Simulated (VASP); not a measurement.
# CaLa2Zn2: accuracy against cost in the SCF threshold

Aim: find how far the SCF threshold must be pushed for CaLa2Zn2, and what that costs. The atoms are off their equilibrium sites, so that forces can be compared too. The series runs use PBE, on a cell relaxed with PBE. The SCF threshold tried: EDIFF = 0.01; EDIFF = 0.001; EDIFF = 1E-04; EDIFF = 1E-05; EDIFF = 1E-06; EDIFF = 1E-08. The cell is invented: it takes the structure of a Materials Project entry for CaAl2Zn2 (space group 139 there), with some of its atoms replaced by other elements, volume scaled by an estimate. It may not be a known or stable phase. Left out of this account: 1 further run (self-consistent run: a spoilt try).

Main program and level: VASP 6.6.1; PBE; plane waves and PAW (La, Zn, Ca_sv); invented cell.

**1. The starting structure**

Before any relaxation, the start is as follows. Symmetry: I4/mmm, No. 139, tetragonal system. The conventional cell has a = 4.615 Å, b = 4.615 Å, c = 12.884 Å, α = 90.00°, β = 90.00°, γ = 90.00°. Nearest to La lie 4 Zn at 2.94 Å and 4 La at 3.26 Å and 4 Ca at 3.96 Å. Nearest to Zn lie 1 Zn at 2.79 Å and 4 La at 2.94 Å and 4 Ca at 3.55 Å. Nearest to Ca lie 8 Zn at 3.55 Å and 8 La at 3.96 Å. It derives from CaAl2Zn2. it takes the structure of a Materials Project entry for CaAl2Zn2 (space group 139 there), with some of its atoms replaced by other elements, volume scaled by an estimate. Farther neighbours are not listed.

**2. Rough relaxation of the start cell**

The start is only an estimate, so a cheap relaxation brings it near a minimum before any careful run. PBE, the usual starting point, adds the gradient of the density.

File INCAR:

```
SYSTEM = CaLa2Zn2
PREC = Normal
ENCUT = 400
EDIFF = 1E-05
NELM = 60
ISMEAR = -1
SIGMA = 0.05
LREAL = .FALSE.
ALGO = Fast
GGA = PE
NBANDS = 34
LORBIT = 11
LWAVE = .FALSE.
LCHARG = .FALSE.
KPAR = 2
IBRION = 2
NSW = 40
ISIF = 3
EDIFFG = -0.04
```

File POSCAR:

```
CaLa2Zn2
1.0
   -2.3076480000      2.3076480000      6.4419940000
    2.3076480000     -2.3076480000      6.4419940000
    2.3076480000      2.3076480000     -6.4419940000
La Zn Ca
2 2 1
Direct
    0.2500000000      0.7500000000      0.5000000000
    0.7500000000      0.2500000000      0.5000000000
    0.3918705800      0.3918705800      0.0000000000
    0.6081294200      0.6081294200      0.0000000000
    0.0000000000      0.0000000000      0.0000000000
```

File KPOINTS:

```
Automatic mesh
0
Gamma
5 5 5
0 0 0
```

Potentials, in the order of the species: La, Zn and Ca_sv (PBE family, release 64).

Run with:

```sh
$ mpirun -np 2 vasp_std
```

What it wrote:

```text
[banner, memory and clock lines left out]
running    2 mpi-ranks, on    1 nodes
 distrk:  each k-point on    1 cores,    2 groups
 distr:  one band on    1 cores,    1 groups

 POSCAR found type information on POSCAR LaZnCa
 POSCAR found :  3 types and       5 ions
 LDA part: xc-table for (Slater+PW92), standard interpolation
 POSCAR, INCAR and KPOINTS ok, starting setup
 FFT: planning ... GRIDC
 FFT: planning ... GRID_SOFT
 FFT: planning ... GRID
 WAVECAR not read
 entering main loop
       N       E                     dE             d eps       ncg     rms          rms(c)
DAV:   1     0.572183418636E+03    0.57218E+03   -0.19405E+04  1224   0.199E+03
DAV:   2     0.107881285663E+03   -0.46430E+03   -0.45335E+03  1544   0.412E+02
DAV:   3    -0.202233203476E+01   -0.10990E+03   -0.10814E+03  1992   0.228E+02
DAV:   4    -0.146206295056E+02   -0.12598E+02   -0.12111E+02  2188   0.715E+01
DAV:   5    -0.164260460830E+02   -0.18054E+01   -0.17276E+01  2240   0.210E+01    0.881E+00
RMM:   6    -0.132482510482E+02    0.31778E+01   -0.19228E+01  1760   0.340E+01    0.513E+00
RMM:   7    -0.136294392392E+02   -0.38119E+00   -0.81553E+00  1749   0.135E+01    0.195E+00
RMM:   8    -0.136704593251E+02   -0.41020E-01   -0.15472E+00  1951   0.642E+00    0.134E+00
RMM:   9    -0.136809598260E+02   -0.10501E-01   -0.91216E-01  1932   0.517E+00    0.815E-01
RMM:  10    -0.136871266323E+02   -0.61668E-02   -0.37591E-01  1985   0.292E+00    0.243E-01
RMM:  11    -0.137177914952E+02   -0.30665E-01   -0.29392E-01  2152   0.167E+00    0.279E-01
RMM:  12    -0.137303878060E+02   -0.12596E-01   -0.14181E-01  2244   0.108E+00    0.340E-01
RMM:  13    -0.137419368027E+02   -0.11549E-01   -0.11475E-01  2226   0.829E-01    0.438E-01
RMM:  14    -0.137309758544E+02    0.10961E-01   -0.64304E-02  2092   0.993E-01    0.231E-01
RMM:  15    -0.137325410636E+02   -0.15652E-02   -0.60463E-02  2079   0.924E-01    0.190E-01
RMM:  16    -0.137376525050E+02   -0.51114E-02   -0.33649E-02  2166   0.572E-01    0.245E-01
RMM:  17    -0.137388274236E+02   -0.11749E-02   -0.15618E-02  2188   0.434E-01    0.240E-01
RMM:  18    -0.137371996589E+02    0.16278E-02   -0.12833E-02  2093   0.507E-01    0.183E-01
RMM:  19    -0.137373099135E+02   -0.11025E-03   -0.19164E-02  2044   0.488E-01    0.657E-02
RMM:  20    -0.137382097577E+02   -0.89984E-03   -0.76122E-03  1998   0.361E-01    0.953E-02
RMM:  21    -0.137388302283E+02   -0.62047E-03   -0.65891E-03  1982   0.264E-01    0.763E-02
RMM:  22    -0.137390754787E+02   -0.24525E-03   -0.51240E-03  1926   0.252E-01    0.406E-02
RMM:  23    -0.137395511762E+02   -0.47570E-03   -0.54974E-03  1923   0.248E-01    0.345E-02
RMM:  24    -0.137402262206E+02   -0.67504E-03   -0.53004E-03  1952   0.246E-01    0.567E-02
RMM:  25    -0.137401655263E+02    0.60694E-04   -0.28942E-03  1849   0.234E-01    0.225E-02
RMM:  26    -0.137403842522E+02   -0.21873E-03   -0.26180E-03  1698   0.194E-01    0.164E-02
RMM:  27    -0.137405223359E+02   -0.13808E-03   -0.17817E-03  1646   0.194E-01    0.872E-03
RMM:  28    -0.137406946930E+02   -0.17236E-03   -0.18176E-03  1644   0.182E-01    0.117E-02
RMM:  29    -0.137407903111E+02   -0.95618E-04   -0.10905E-03  1518   0.164E-01    0.583E-03
RMM:  30    -0.137408884502E+02   -0.98139E-04   -0.10642E-03  1420   0.152E-01    0.585E-03
RMM:  31    -0.137409575340E+02   -0.69084E-04   -0.75275E-04  1403   0.141E-01    0.780E-03
RMM:  32    -0.137410314304E+02   -0.73896E-04   -0.78188E-04  1336   0.132E-01    0.944E-03
RMM:  33    -0.137410785719E+02   -0.47141E-04   -0.51394E-04  1319   0.130E-01    0.129E-02
RMM:  34    -0.137411287089E+02   -0.50137E-04   -0.54442E-04  1279   0.125E-01    0.178E-02
RMM:  35    -0.137411597791E+02   -0.31070E-04   -0.35119E-04  1259   0.118E-01    0.207E-02
RMM:  36    -0.137411959336E+02   -0.36155E-04   -0.40560E-04  1226   0.112E-01    0.228E-02
RMM:  37    -0.137412162008E+02   -0.20267E-04   -0.23937E-04  1221   0.108E-01    0.252E-02
RMM:  38    -0.137412405470E+02   -0.24346E-04   -0.28417E-04  1182   0.100E-01    0.273E-02
RMM:  39    -0.137412525096E+02   -0.11963E-04   -0.15919E-04  1152   0.968E-02    0.293E-02
RMM:  40    -0.137412702705E+02   -0.17761E-04   -0.21864E-04  1131   0.981E-02    0.308E-02
RMM:  41    -0.137412773347E+02   -0.70642E-05   -0.10870E-04  1101   0.934E-02    0.322E-02
RMM:  42    -0.137412887849E+02   -0.11450E-04   -0.16017E-04  1081   0.912E-02    0.334E-02
RMM:  43    -0.137412905901E+02   -0.18052E-05   -0.63889E-05  1061   0.827E-02
   1 F= -.13741291E+02 E0= -.13719803E+02  d E =-.137413E+02
 curvature:   0.00 expect dE= 0.000E+00 dE for cont linesearch  0.000E+00
 trial: gam= 0.00000 g(F)=  0.312E+00 g(S)=  0.648E+00 ort = 0.000E+00 (trialstep = 0.100E+01)
 search vector abs. value=  0.960E+00
 bond charge predicted
       N       E                     dE             d eps       ncg     rms          rms(c)
DAV:   1    -0.250229095993E+02   -0.11282E+02   -0.32738E+02  1494   0.160E+02    0.336E+01
RMM:   2     0.307384090706E+01    0.28097E+02   -0.84789E+01  1813   0.136E+02    0.826E+00
RMM:   3    -0.352202769879E+01   -0.65959E+01   -0.84626E+01  1914   0.368E+01    0.549E+00
RMM:   4    -0.526656136838E+01   -0.17445E+01   -0.22427E+01  1907   0.161E+01    0.329E+00
RMM:   5    -0.576633438649E+01   -0.49977E+00   -0.10896E+01  1790   0.119E+01    0.201E+00
RMM:   6    -0.658671233182E+01   -0.82038E+00   -0.10152E+01  1873   0.810E+00    0.947E-01
RMM:   7    -0.742848653254E+01   -0.84177E+00   -0.87819E+00  1960   0.595E+00    0.779E-01
RMM:   8    -0.804858710168E+01   -0.62010E+00   -0.66302E+00  2057   0.459E+00    0.635E-01
RMM:   9    -0.833759442707E+01   -0.28901E+00   -0.28738E+00  2096   0.376E+00    0.409E-01
RMM:  10    -0.839578501783E+01   -0.58191E-01   -0.51366E-01  2078   0.291E+00    0.265E-01
RMM:  11    -0.847338075034E+01   -0.77596E-01   -0.62141E-01  2136   0.229E+00    0.289E-01
RMM:  12    -0.862035959608E+01   -0.14698E+00   -0.12699E+00  2112   0.203E+00    0.287E-01
RMM:  13    -0.882638297905E+01   -0.20602E+00   -0.20381E+00  2121   0.184E+00    0.373E-01
RMM:  14    -0.894752161228E+01   -0.12114E+00   -0.10826E+00  2092   0.198E+00    0.640E-01
RMM:  15    -0.903095878847E+01   -0.83437E-01   -0.11789E+00  2187   0.263E+00    0.203E-01
RMM:  16    -0.912928521282E+01   -0.98326E-01   -0.98158E-01  2198   0.179E+00    0.203E-01
RMM:  17    -0.916174142748E+01   -0.32456E-01   -0.28773E-01  1966   0.153E+00    0.244E-01
RMM:  18    -0.922049973583E+01   -0.58758E-01   -0.55427E-01  1820   0.129E+00    0.289E-01
RMM:  19    -0.924161191491E+01   -0.21112E-01   -0.22240E-01  1866   0.129E+00    0.295E-01
RMM:  20    -0.927893448037E+01   -0.37323E-01   -0.24388E-01  1961   0.132E+00    0.409E-01
RMM:  21    -0.934203455125E+01   -0.63100E-01   -0.57036E-01  2003   0.127E+00    0.442E-01
RMM:  22    -0.938621887904E+01   -0.44184E-01   -0.36762E-01  2110   0.136E+00    0.547E-01
RMM:  23    -0.944579519111E+01   -0.59576E-01   -0.54802E-01  1823   0.122E+00    0.580E-01
RMM:  24    -0.947334626614E+01   -0.27551E-01   -0.20615E-01  1702   0.120E+00    0.636E-01
RMM:  25    -0.950183914946E+01   -0.28493E-01   -0.37326E-01  1865   0.123E+00    0.594E-01
RMM:  26    -0.952188247096E+01   -0.20043E-01   -0.30137E-01  1960   0.122E+00    0.555E-01
RMM:  27    -0.953885403578E+01   -0.16972E-01   -0.24363E-01  1947   0.117E+00    0.512E-01
RMM:  28    -0.954709317670E+01   -0.82391E-02   -0.10500E-01  1793   0.109E+00    0.510E-01
RMM:  29    -0.959035884986E+01   -0.43266E-01   -0.42042E-01  1413   0.103E+00    0.527E-01
RMM:  30    -0.960206199772E+01   -0.11703E-01   -0.67176E-02  1520   0.107E+00    0.552E-01
[...]
RMM:  49    -0.998857266096E+01   -0.18816E-01   -0.17756E-01  1203   0.928E-01    0.891E-01
RMM:  50    -0.100055005094E+02   -0.16928E-01   -0.21864E-01  1598   0.929E-01    0.886E-01
RMM:  51    -0.100303414376E+02   -0.24841E-01   -0.23644E-01  1213   0.938E-01    0.910E-01
RMM:  52    -0.100671909954E+02   -0.36850E-01   -0.35837E-01  1210   0.920E-01    0.948E-01
RMM:  53    -0.100986149275E+02   -0.31424E-01   -0.30600E-01  1117   0.923E-01    0.979E-01
RMM:  54    -0.101399878251E+02   -0.41373E-01   -0.35410E-01  1489   0.949E-01    0.104E+00
RMM:  55    -0.101776987465E+02   -0.37711E-01   -0.36333E-01  1072   0.907E-01    0.107E+00
RMM:  56    -0.102059999782E+02   -0.28301E-01   -0.29309E-01  1019   0.929E-01    0.109E+00
RMM:  57    -0.102828164594E+02   -0.76816E-01   -0.35875E-01  2113   0.133E+00    0.128E+00
RMM:  58    -0.103635596908E+02   -0.80743E-01   -0.79686E-01  1734   0.101E+00    0.137E+00
RMM:  59    -0.104099187455E+02   -0.46359E-01   -0.47956E-01  1303   0.977E-01    0.142E+00
RMM:  60    -0.105213722510E+02   -0.11145E+00   -0.10603E+00  1539   0.946E-01
|                                                                             |
|           W    W    AA    RRRRR   N    N  II  N    N   GGGG   !!!           |
|           W    W   A  A   R    R  NN   N  II  NN   N  G    G  !!!           |
|           W    W  A    A  R    R  N N  N  II  N N  N  G       !!!           |
|           W WW W  AAAAAA  RRRRR   N  N N  II  N  N N  G  GGG   !            |
|           WW  WW  A    A  R   R   N   NN  II  N   NN  G    G                |
|           W    W  A    A  R    R  N    N  II  N    N   GGGG   !!!           |
|                                                                             |
|     The electronic self-consistency was not achieved in the given           |
|     number of steps (NELM). The forces and other quantities evaluated       |
|     might not be reliable so examine the results carefully. If you find     |
|     spurious results, we suggest increasing NELM, if you were close to      |
|     convergence or switching to a different ALGO or adjusting the           |
|     density mixing parameters otherwise.                                    |
|                                                                             |

   2 F= -.10521372E+02 E0= -.10511345E+02  d E =0.321992E+01
[...]
|     The electronic self-consistency was not achieved in the given           |
[... from here on, the cycles between the ionic steps are left out ...]
   3 F= -.14109436E+02 E0= -.14087894E+02  d E =-.368146E+00
   4 F= -.14174529E+02 E0= -.14152447E+02  d E =-.433239E+00
[...]
WARNING in EDDRMM: call to ZHEGV failed, returncode =   6  3     27
   5 F= -.14210629E+02 E0= -.14187866E+02  d E =-.469338E+00
   6 F= -.14214954E+02 E0= -.14192009E+02  d E =-.473663E+00
   7 F= -.14270510E+02 E0= -.14248496E+02  d E =-.555565E-01
   8 F= -.14320290E+02 E0= -.14299719E+02  d E =-.105336E+00
   9 F= -.14324367E+02 E0= -.14303552E+02  d E =-.109414E+00
  10 F= -.14324655E+02 E0= -.14303901E+02  d E =-.109701E+00
  11 F= -.14332262E+02 E0= -.14311301E+02  d E =-.760727E-02
  12 F= -.14332545E+02 E0= -.14311490E+02  d E =-.789029E-02
  13 F= -.14337211E+02 E0= -.14316859E+02  d E =-.466635E-02
 trial-energy change:   -0.004666  1 .order   -0.004745   -0.006388   -0.003102
 step:   3.6001(harm=  2.8489)  dis= 0.01045  next Energy=   -14.339227 (dE=-0.668E-02)
 bond charge predicted
       N       E                     dE             d eps       ncg     rms          rms(c)
DAV:   1    -0.144694118797E+02   -0.13221E+00   -0.58087E+00  1778   0.266E+01    0.220E+00
RMM:   2    -0.143664352876E+02    0.10298E+00   -0.33957E-01  1660   0.521E+00    0.115E+00
RMM:   3    -0.143422937666E+02    0.24142E-01   -0.66517E-02  1716   0.222E+00    0.530E-01
RMM:   4    -0.143379197774E+02    0.43740E-02   -0.24107E-02  1831   0.104E+00    0.131E-01
RMM:   5    -0.143382697846E+02   -0.35001E-03   -0.57506E-03  1896   0.424E-01    0.526E-02
RMM:   6    -0.143384642827E+02   -0.19450E-03   -0.23887E-03  1941   0.274E-01    0.207E-02
RMM:   7    -0.143385898560E+02   -0.12557E-03   -0.13869E-03  1763   0.160E-01    0.981E-03
RMM:   8    -0.143386668929E+02   -0.77037E-04   -0.82285E-04  1559   0.124E-01    0.720E-03
RMM:   9    -0.143387173634E+02   -0.50471E-04   -0.54795E-04  1406   0.108E-01    0.333E-03
RMM:  10    -0.143387535791E+02   -0.36216E-04   -0.38610E-04  1286   0.993E-02    0.316E-03
RMM:  11    -0.143387829971E+02   -0.29418E-04   -0.31066E-04  1195   0.868E-02    0.364E-03
RMM:  12    -0.143388047278E+02   -0.21731E-04   -0.22757E-04  1136   0.827E-02    0.589E-03
RMM:  13    -0.143388225788E+02   -0.17851E-04   -0.20145E-04  1115   0.762E-02    0.262E-03
RMM:  14    -0.143388346809E+02   -0.12102E-04   -0.13320E-04  1075   0.724E-02    0.250E-03
RMM:  15    -0.143388470032E+02   -0.12322E-04   -0.13363E-04  1038   0.670E-02    0.257E-03
RMM:  16    -0.143388550890E+02   -0.80858E-05   -0.90020E-05   999   0.644E-02
  14 F= -.14338855E+02 E0= -.14319447E+02  d E =-.631021E-02
 curvature:  -1.59 expect dE=-0.577E-03 dE for cont linesearch -0.190E-03
 trial: gam= 0.00000 g(F)=  0.201E-04 g(S)=  0.343E-03 ort =-0.907E-03 (trialstep = 0.189E+01)
 search vector abs. value=  0.363E-03
 reached required accuracy - stopping structural energy minimisation
```

It took 11 min on 2 MPI ranks of Intel Xeon 6975P-C (Granite Rapids), shared host; peak memory 0.52 GiB; 22 min of CPU time.

The logs omit lines about the potential files and the build; timing stands in the text.

From OUTCAR (step 2):

```text
ion  position               nearest neighbor table
   1  0.250  0.750  0.500-   3 2.94   4 2.94   3 2.94   4 2.94   2 3.26   2 3.26   2 3.26   2 3.26

  LATTYP: Found a body centered tetragonal cell.
 ALAT       =     4.6152960000
 C/A-ratio  =     2.7915843318

 Subroutine GETGRP returns: Found 16 space group operations
 (whereof 16 operations were pure point group operations)

The static configuration has the point symmetry D_4h.

 Found     18 irreducible k-points:

   k-points           NKPTS =     18   k-points in BZ     NKDIM =     18   number of bands    NBANDS=     34

   dimension x,y,z NGX =    36 NGY =   36 NGZ =   36
   dimension x,y,z NGXF=    72 NGYF=   72 NGZF=   72

   ENCUT  =  400.0 eV  29.40 Ry    5.42 a.u.  11.78 11.78 11.78*2*pi/ulx,y,z

   NELECT =      56.0000    total number of electrons

 k-points in reciprocal lattice and weights: Automatic mesh
   0.00000000  0.00000000  0.00000000       0.008
   0.20000000 -0.00000000  0.00000000       0.064
   0.40000000 -0.00000000  0.00000000       0.064
   0.20000000  0.20000000  0.00000000       0.064
   0.40000000  0.20000000  0.00000000       0.128
  -0.40000000  0.20000000 -0.00000000       0.128
  -0.20000000  0.20000000  0.00000000       0.032
   0.40000000  0.40000000  0.00000000       0.064
  -0.40000000  0.40000000  0.00000000       0.032
[...]
-0.40000000  0.40000000  0.40000000       0.032
  -0.40000000 -0.40000000  0.40000000       0.016

 average (electrostatic) potential at core
       1 -99.3482       2 -99.3482       3 -34.6974       4 -34.6974       5 -46.0441

 E-fermi :   4.7143

 k-point     1 :       0.0000    0.0000    0.0000
  band No.  band energies     occupation
    ...
     25       2.8738      2.00000
     26       3.8370      2.00000
     27       4.0830      1.99999
     28       4.1699      1.99996
     29       4.1700      1.99996
     30       5.5398      0.00000
     31       6.2358      0.00000
     32       6.2358      0.00000
     33       6.2831      0.00000
     34       6.4974      0.00000

 k-point     2 :       0.2000   -0.0000    0.0000
  band No.  band energies     occupation
    ...
     25       3.2757      2.00000
     26       3.4643      2.00000
     27       4.0502      2.00000
     28       4.2925      1.99957
     29       4.5837      1.86339
     30       5.5474      0.00000
     31       6.0530      0.00000
     32       6.1870      0.00000
     33       6.2850      0.00000
     34       6.4026      0.00000

 k-point     3 :       0.4000   -0.0000    0.0000
  band No.  band energies     occupation
    ...
     24       1.8956      2.00000
     25       2.7646      2.00000
     26       4.1062      1.99999
     27       4.5455      1.93391
     28       4.7353      0.79279
     29       4.7772      0.44256
     30       5.6805      0.00000
     31       5.8220      0.00000
     32       5.9971      0.00000
     33       6.1173      0.00000
    ...

  Total       -0.0212402     -0.0212402     -0.1861749      0.0000000      0.0000000      0.0000000
  in kB       -0.2268317     -0.2268317     -1.9882293      0.0000000      0.0000000      0.0000000
  external PRESSURE =      -0.8139643 kB  Pullay stress =       0.0000000 kB

  energy-cutoff  :      400.00
  volume of cell :      150.03
      direct lattice vectors                 reciprocal lattice vectors
    -2.352233328  2.352233328  6.778670309     0.000000000  0.212563947  0.073760779
     2.352233328 -2.352233328  6.778670309     0.212563947  0.000000000  0.073760779
     2.352233328  2.352233328 -6.778670309     0.212563947  0.212563947  0.000000000

 POSITION                                       TOTAL-FORCE (eV/Angst)
 -----------------------------------------------------------------------------------
      2.35223      0.00000      3.38934        -0.000000     -0.000000     -0.000000
      0.00000      2.35223      3.38934        -0.000000     -0.000000     -0.000000
      0.00000      0.00000      5.54336         0.000000      0.000000     -0.014434
      0.00000      0.00000      8.01398        -0.000000     -0.000000      0.014434
      0.00000      0.00000     13.55734        -0.000000     -0.000000     -0.000000
 -----------------------------------------------------------------------------------
    total drift:                                0.000000      0.000000      0.000000

  FREE ENERGIE OF THE ION-ELECTRON SYSTEM (eV)
  ---------------------------------------------------
  free  energy   TOTEN  =       -14.3388550890 eV

  energy  without entropy=      -14.3000389961  energy(sigma->0) =      -14.31944704

 reached required accuracy - stopping structural energy minimisation

 total charge
# of ion       s       p       d       f       tot
--------------------------------------------------
    1        2.048   5.563   0.955   0.106   8.672
    2        2.048   5.563   0.955   0.106   8.672
    3        0.698   0.363   9.687   0.000  10.747
    4        0.698   0.363   9.687   0.000  10.747
    5        2.050   5.844   0.140   0.000   8.034
--------------------------------------------------
tot          7.541  17.695  21.423   0.213  46.873

[... 3 further parts left out ...]
```

The k-mesh is coarse for a metal. This relaxation is a rough one on cheap settings, only to bring the start near its minimum. After so large a change of volume the plane waves of the start cell no longer fit, so the final stress carries a basis-set error. The run keeps the 16 symmetry operations of its start, so it cannot find a distortion of lower symmetry.

[end of part 1 of 3]

[Lines on the potential files, build, host, timing and source positions are cut from VASP's logs without a mark.]

[Logs are printed without paths, hosts, clocks, repeated set-up lines and the standing remarks that a program may print on its own settings, such as how far it seeks lower states.]

[Hosts, paths, dates, database ids (printed as entryN), source tags and the programs' standing remarks are cut or masked in the printed files.]

[A measured line is paired with the nearest computed mode of its activity, which favours agreement.]

[In band tables of VASP the shares of atoms and orbitals are scaled to a sum of 1 inside the atoms' spheres.]
